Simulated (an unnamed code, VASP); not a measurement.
# GaP: VASP beside the unnamed code, part 2 of 3

One calculation is typed for both programs; each brings its own data sets and cutoff. How far apart do they land? The cell is taken from a series of VASP runs on this material, whose earlier steps may have relaxed, scaled or displaced it; both programs get it as it stands.

VASP 6.6.1 and the unnamed code.

So far: The structure; the unnamed code: zone-centre phonons, LDA.

### 3. VASP: zone-centre phonons, LDA

Level of this step: LDA; plane waves and PAW (Ga_d, P) (VASP).

The same cell, functional (in two slightly different forms) and mesh now go to VASP, with its own data sets and cutoff.

Lines of VASP's logs that name or quote its potential files are left out.

INCAR reads:

```
SYSTEM = GaP
PREC = Accurate
ENCUT = 450
EDIFF = 1E-08
NELM = 100
ISMEAR = 0
SIGMA = 0.03
LREAL = .FALSE.
ALGO = Normal
GGA = CA
NBANDS = 24
LORBIT = 11
LWAVE = .FALSE.
LCHARG = .FALSE.
KPAR = 8
IBRION = 8
LEPSILON = .TRUE.
LPEAD = .TRUE.
ISIF = 2
```

POSCAR reads:

```
GaP
1.0
    3.7990788790      0.0000000000      0.0000000000
   -1.8995394395      3.2900988203      0.0000000000
    0.0000000000      0.0000000000      6.2664566905
Ga P
2 2
Direct
    0.3333333333      0.6666666667      0.0001122826
    0.6666666667      0.3333333333      0.5001122826
    0.3333333333      0.6666666667      0.3738877174
    0.6666666667      0.3333333333      0.8738877174
```

KPOINTS reads:

```
Automatic mesh
0
Gamma
10 10 6
0 0 0
```

The projector-augmented-wave data sets are Ga_d and P (LDA family, release 64).

On the command line:

```bash
$ mpirun -np 8 vasp_std
```

What it wrote:

```text
[banner, memory and clock lines left out]
running    8 mpi-ranks, on    1 nodes
 distrk:  each k-point on    1 cores,    8 groups
 distr:  one band on    1 cores,    1 groups

 POSCAR found type information on POSCAR GaP
 POSCAR found :  2 types and       4 ions
|                                                                             |
|           W    W    AA    RRRRR   N    N  II  N    N   GGGG   !!!           |
|           W    W   A  A   R    R  NN   N  II  NN   N  G    G  !!!           |
|           W    W  A    A  R    R  N N  N  II  N N  N  G       !!!           |
|           W WW W  AAAAAA  RRRRR   N  N N  II  N  N N  G  GGG   !            |
|           WW  WW  A    A  R   R   N   NN  II  N   NN  G    G                |
|           W    W  A    A  R    R  N    N  II  N    N   GGGG   !!!           |
|                                                                             |
|     For optimal performance we recommend to set                             |
|       NCORE = 2 up to number-of-cores-per-socket                            |
|     NCORE specifies how many cores store one orbital (NPAR=cpu/NCORE).      |
|     This setting can greatly improve the performance of VASP for DFT.       |
|     The default, NCORE=1 might be grossly inefficient on modern             |
|     multi-core architectures or massively parallel machines. Do your        |
|     Unfortunately you need to use the default for GW and RPA                |
|     calculations (for HF NCORE is supported but not extensively tested      |
|     yet).                                                                   |
|                                                                             |

 LDA part: xc-table for (Slater(with rela. corr.)+CA(PZ))
 , standard interpolation
 POSCAR, INCAR and KPOINTS ok, starting setup
 FFT: planning ... GRIDC
 FFT: planning ... GRID_SOFT
 FFT: planning ... GRID
 WAVECAR not read
 entering main loop
       N       E                     dE             d eps       ncg     rms          rms(c)
DAV:   1     0.228823624912E+03    0.22882E+03   -0.16308E+04  2712   0.207E+03
DAV:   2     0.374467159200E+01   -0.22508E+03   -0.21829E+03  2952   0.448E+02
DAV:   3    -0.208220486877E+02   -0.24567E+02   -0.24410E+02  3336   0.119E+02
DAV:   4    -0.215262015398E+02   -0.70415E+00   -0.70354E+00  3320   0.222E+01
DAV:   5    -0.215438010541E+02   -0.17600E-01   -0.17589E-01  3616   0.306E+00    0.638E+00
DAV:   6    -0.209767828299E+02    0.56702E+00   -0.98913E-01  3856   0.142E+01    0.388E+00
DAV:   7    -0.208780947425E+02    0.98688E-01   -0.42450E-01  3240   0.352E+00    0.141E+00
DAV:   8    -0.208711358739E+02    0.69589E-02   -0.69468E-02  3512   0.339E+00    0.240E-01
DAV:   9    -0.208705107509E+02    0.62512E-03   -0.93184E-03  3480   0.180E+00    0.776E-02
DAV:  10    -0.208704520153E+02    0.58736E-04   -0.10553E-03  3696   0.400E-01    0.318E-02
DAV:  11    -0.208704828587E+02   -0.30843E-04   -0.17778E-04  4248   0.130E-01    0.279E-02
DAV:  12    -0.208704764511E+02    0.64076E-05   -0.25244E-05  3240   0.517E-02    0.225E-02
DAV:  13    -0.208704765485E+02   -0.97416E-07   -0.11230E-06  3992   0.715E-03    0.224E-02
DAV:  14    -0.208704737319E+02    0.28166E-05   -0.74287E-06  3400   0.205E-02    0.102E-02
DAV:  15    -0.208704734590E+02    0.27286E-06   -0.32897E-06  4024   0.224E-02    0.114E-02
DAV:  16    -0.208704733800E+02    0.79017E-07   -0.46425E-07  3160   0.602E-03    0.742E-03
DAV:  17    -0.208704733390E+02    0.40998E-07   -0.27682E-07  3072   0.253E-03    0.140E-03
DAV:  18    -0.208704733390E+02   -0.29104E-10   -0.10829E-08  2216   0.659E-04
   1 F= -.20870473E+02 E0= -.20870473E+02  d E =-.554449E-20
 Linear response reoptimize wavefunctions to high precision
DAV:   1    -0.208704733393E+02   -0.27285E-09   -0.97658E-09  2912   0.802E-04
DAV:   2    -0.208704733394E+02   -0.80036E-10   -0.71548E-10  1616   0.192E-04
 Linear response to external field (no local field effect), progress :
  Direction:   1
       N       E                     dE             d eps       ncg     rms          rms(c)
RMM:   1    -0.189711062247E+00   -0.18971E+00    0.80133E+00  2279   0.102E+01
RMM:   2    -0.163836566392E+01   -0.14487E+01   -0.41117E-01  3352   0.238E+00
RMM:   3    -0.166433319492E+01   -0.25968E-01   -0.11882E-01  3600   0.760E-01
RMM:   4    -0.166611231830E+01   -0.17791E-02   -0.33204E-03  3522   0.211E-01
RMM:   5    -0.166617762307E+01   -0.65305E-04   -0.34992E-04  3557   0.644E-02
RMM:   6    -0.166618873507E+01   -0.11112E-04   -0.43887E-05  3645   0.219E-02
RMM:   7    -0.166619046748E+01   -0.17324E-05   -0.40489E-06  3590   0.717E-03
RMM:   8    -0.166619048422E+01   -0.16740E-07   -0.30069E-07  3582   0.262E-03
[...]
RMM:  13    -0.208870193178E+01    0.26665E-05    0.83093E-07 15538   0.268E-04    0.253E-05
RMM:  14    -0.208870213505E+01   -0.20327E-06    0.11804E-07 11647   0.129E-04    0.107E-05
RMM:  15    -0.208870169808E+01    0.43697E-06   -0.24589E-07  7244   0.762E-05    0.273E-06
 change of polarisation eV/A/(eV/A) component  2 :    -0.865     3.958     0.000
 dielectric tensor                  component  2 :    -1.998    10.144     0.000
 Linear response to external field, progress :
  Direction:   3
       N       E                     dE             d eps       ncg     rms          rms(c)
[...]
RMM:  13    -0.165754034777E+00    0.23837E-06   -0.19298E-06 30365   0.105E-04    0.849E-07
RMM:  14    -0.165753927947E+00    0.10683E-06   -0.96076E-07 30254   0.592E-05    0.174E-06
RMM:  15    -0.165753802570E+00    0.12538E-06   -0.46780E-07 28266   0.350E-05    0.281E-07
RMM:  16    -0.165753838315E+00   -0.35746E-07   -0.39286E-07 22834   0.224E-05    0.660E-07
RMM:  17    -0.165753776431E+00    0.61885E-07   -0.12397E-07 20848   0.157E-05    0.308E-07
RMM:  18    -0.165753879184E+00   -0.10275E-06   -0.77900E-08 19343   0.121E-05    0.123E-07
RMM:  19    -0.165753860964E+00    0.18220E-07   -0.36590E-08 18016   0.101E-05    0.158E-07
RMM:  20    -0.165753859044E+00    0.19204E-08   -0.79153E-09 16997   0.902E-06    0.305E-08
 first order change of Fermi-energy  -0.15022E-04
 force on displaced ion       1 direction 1 : -10.243   0.000  -0.000
 Born effective charge ion    1 direction 1 :   1.942   0.000   0.000
 Linear response progress:
  Degree of freedom:   2/  4
       N       E                     dE             d eps       ncg     rms          rms(c)
RMM:   1    -0.175976273696E+00   -0.17598E+00    0.13377E-01  4552   0.775E+00
RMM:   2    -0.173838559703E+00    0.21377E-02   -0.37435E-02  6279   0.130E+00    0.828E-02
RMM:   3    -0.173697582301E+00    0.14098E-03   -0.52464E-03  6826   0.403E-01    0.591E-02
RMM:   4    -0.173573433016E+00    0.12415E-03   -0.96754E-04  6939   0.136E-01    0.199E-02
RMM:   5    -0.173500249496E+00    0.73184E-04   -0.11952E-04  7240   0.468E-02    0.659E-03
RMM:   6    -0.173486928222E+00    0.13321E-04   -0.59494E-05  6583   0.205E-02    0.177E-03
RMM:   7    -0.173484778050E+00    0.21502E-05   -0.21647E-05  6913   0.920E-03    0.107E-03
RMM:   8    -0.173488649578E+00   -0.38715E-05   -0.30513E-05  7006   0.394E-03    0.199E-04
RMM:   9    -0.173485420573E+00    0.32290E-05    0.35410E-06  7059   0.168E-03    0.106E-04
RMM:  10    -0.173486034668E+00   -0.61409E-06   -0.26473E-06  7123   0.753E-04    0.444E-05
RMM:  11    -0.173485802199E+00    0.23247E-06   -0.40580E-07  6926   0.337E-04    0.251E-05
RMM:  12    -0.173485734540E+00    0.67659E-07   -0.57369E-07  6701   0.170E-04    0.905E-06
RMM:  13    -0.173485717153E+00    0.17387E-07   -0.26773E-07  7349   0.836E-05    0.589E-06
RMM:  14    -0.173485698605E+00    0.18548E-07   -0.28454E-07  6808   0.427E-05    0.125E-06
RMM:  15    -0.173485719699E+00   -0.21094E-07   -0.27293E-08  7145   0.242E-05    0.803E-07
RMM:  16    -0.173485679374E+00    0.40325E-07   -0.13244E-07  6051   0.157E-05    0.156E-07
RMM:  17    -0.173485685055E+00   -0.56814E-08    0.27824E-08  5237   0.111E-05    0.103E-07
 first order change of Fermi-energy  -0.44085E+00
 force on displaced ion       1 direction 3 :   0.000  -0.000 -12.322
 Born effective charge ion    1 direction 3 :   0.000   0.000   2.112
 Linear response progress:
  Degree of freedom:   3/  4
       N       E                     dE             d eps       ncg     rms          rms(c)
RMM:   1    -0.522214021706E-01   -0.52221E-01    0.57513E-04 32518   0.154E+00
RMM:   2    -0.477868325555E-01    0.44346E-02   -0.73809E-03 25693   0.511E-01    0.121E-01
RMM:   3    -0.479230907623E-01   -0.13626E-03   -0.53129E-04 28732   0.156E-01    0.580E-02
RMM:   4    -0.481730252878E-01   -0.24993E-03   -0.12655E-04 27678   0.643E-02    0.135E-02
RMM:   5    -0.482138792485E-01   -0.40854E-04   -0.17847E-05 29555   0.247E-02    0.717E-03
RMM:   6    -0.481888827628E-01    0.24996E-04   -0.55748E-06 28377   0.910E-03    0.364E-03
RMM:   7    -0.481910946164E-01   -0.22119E-05   -0.38567E-08 29702   0.308E-03    0.300E-03
RMM:   8    -0.481905375970E-01    0.55702E-06    0.51865E-09 28449   0.145E-03    0.606E-04
RMM:   9    -0.481894389620E-01    0.10986E-05    0.19169E-07 28906   0.485E-04    0.551E-05
RMM:  10    -0.481889569378E-01    0.48202E-06   -0.45662E-08 29073   0.182E-04    0.385E-05
RMM:  11    -0.481891177978E-01   -0.16086E-06   -0.50778E-08 29497   0.698E-05    0.185E-05
RMM:  12    -0.481890974189E-01    0.20379E-07   -0.30239E-08 28695   0.320E-05    0.300E-06
RMM:  13    -0.481891090312E-01   -0.11612E-07   -0.14713E-08 29863   0.163E-05    0.232E-06
RMM:  14    -0.481891889925E-01   -0.79961E-07   -0.24709E-08 25240   0.955E-06    0.599E-07
RMM:  15    -0.481891835376E-01    0.54549E-08   -0.15075E-08 16470   0.715E-06    0.533E-07
 first order change of Fermi-energy  -0.13546E-04
 force on displaced ion       3 direction 1 : -10.664  -0.000   0.000
 Born effective charge ion    3 direction 1 :  -1.941  -0.001  -0.000
 Linear response progress:
  Degree of freedom:   4/  4
       N       E                     dE             d eps       ncg     rms          rms(c)
RMM:   1    -0.693867059454E-01   -0.69387E-01   -0.18142E-02  9354   0.174E+00
RMM:   2    -0.601531425701E-01    0.92336E-02   -0.13264E-02  5919   0.868E-01    0.115E-01
RMM:   3    -0.599701359917E-01    0.18301E-03   -0.16586E-03  6026   0.369E-01    0.570E-02
RMM:   4    -0.600825047632E-01   -0.11237E-03   -0.79991E-04  6781   0.125E-01    0.192E-02
RMM:   5    -0.600859248561E-01   -0.34201E-05   -0.84952E-05  6772   0.466E-02    0.891E-03
RMM:   6    -0.601103286811E-01   -0.24404E-04   -0.22221E-04  6836   0.196E-02    0.457E-03
RMM:   7    -0.600995655776E-01    0.10763E-04   -0.99779E-05  6619   0.116E-02    0.900E-04
RMM:   8    -0.600992244400E-01    0.34114E-06   -0.85999E-05  6360   0.520E-03    0.431E-04
RMM:   9    -0.600961996135E-01    0.30248E-05   -0.48684E-05  6609   0.262E-03    0.960E-05
RMM:  10    -0.600936176914E-01    0.25819E-05   -0.23662E-05  6863   0.106E-03    0.849E-05
RMM:  11    -0.600919168109E-01    0.17009E-05   -0.81799E-06  7064   0.364E-04    0.405E-05
RMM:  12    -0.600915350034E-01    0.38181E-06   -0.45070E-06  6975   0.146E-04    0.138E-05
RMM:  13    -0.600913123844E-01    0.22262E-06   -0.19826E-06  6847   0.632E-05    0.409E-06
RMM:  14    -0.600912107234E-01    0.10166E-06   -0.81730E-07  6925   0.278E-05    0.954E-07
RMM:  15    -0.600912697975E-01   -0.59074E-07   -0.39948E-07  6364   0.146E-05    0.113E-06
RMM:  16    -0.600912106259E-01    0.59172E-07   -0.14659E-07  5666   0.920E-06    0.230E-07
RMM:  17    -0.600911343203E-01    0.76306E-07   -0.72702E-08  4430   0.699E-06    0.812E-08
 first order change of Fermi-energy   0.44186E+00
 force on displaced ion       3 direction 3 :   0.000   0.000 -13.096
 Born effective charge ion    3 direction 3 :   0.000  -0.000  -2.112
 Born effective charges drift removed
 Linear response finished
```

[end of part 2 of 3]

[Lines on the potential files, build, host, timing and source positions are cut from VASP's logs without a mark.]

[Logs are printed without paths, hosts, clocks, repeated set-up lines and the standing remarks that a program may print on its own settings, such as how far it seeks lower states.]

[Hosts, paths, dates, database ids (printed as entryN), source tags and the programs' standing remarks are cut or masked in the printed files.]
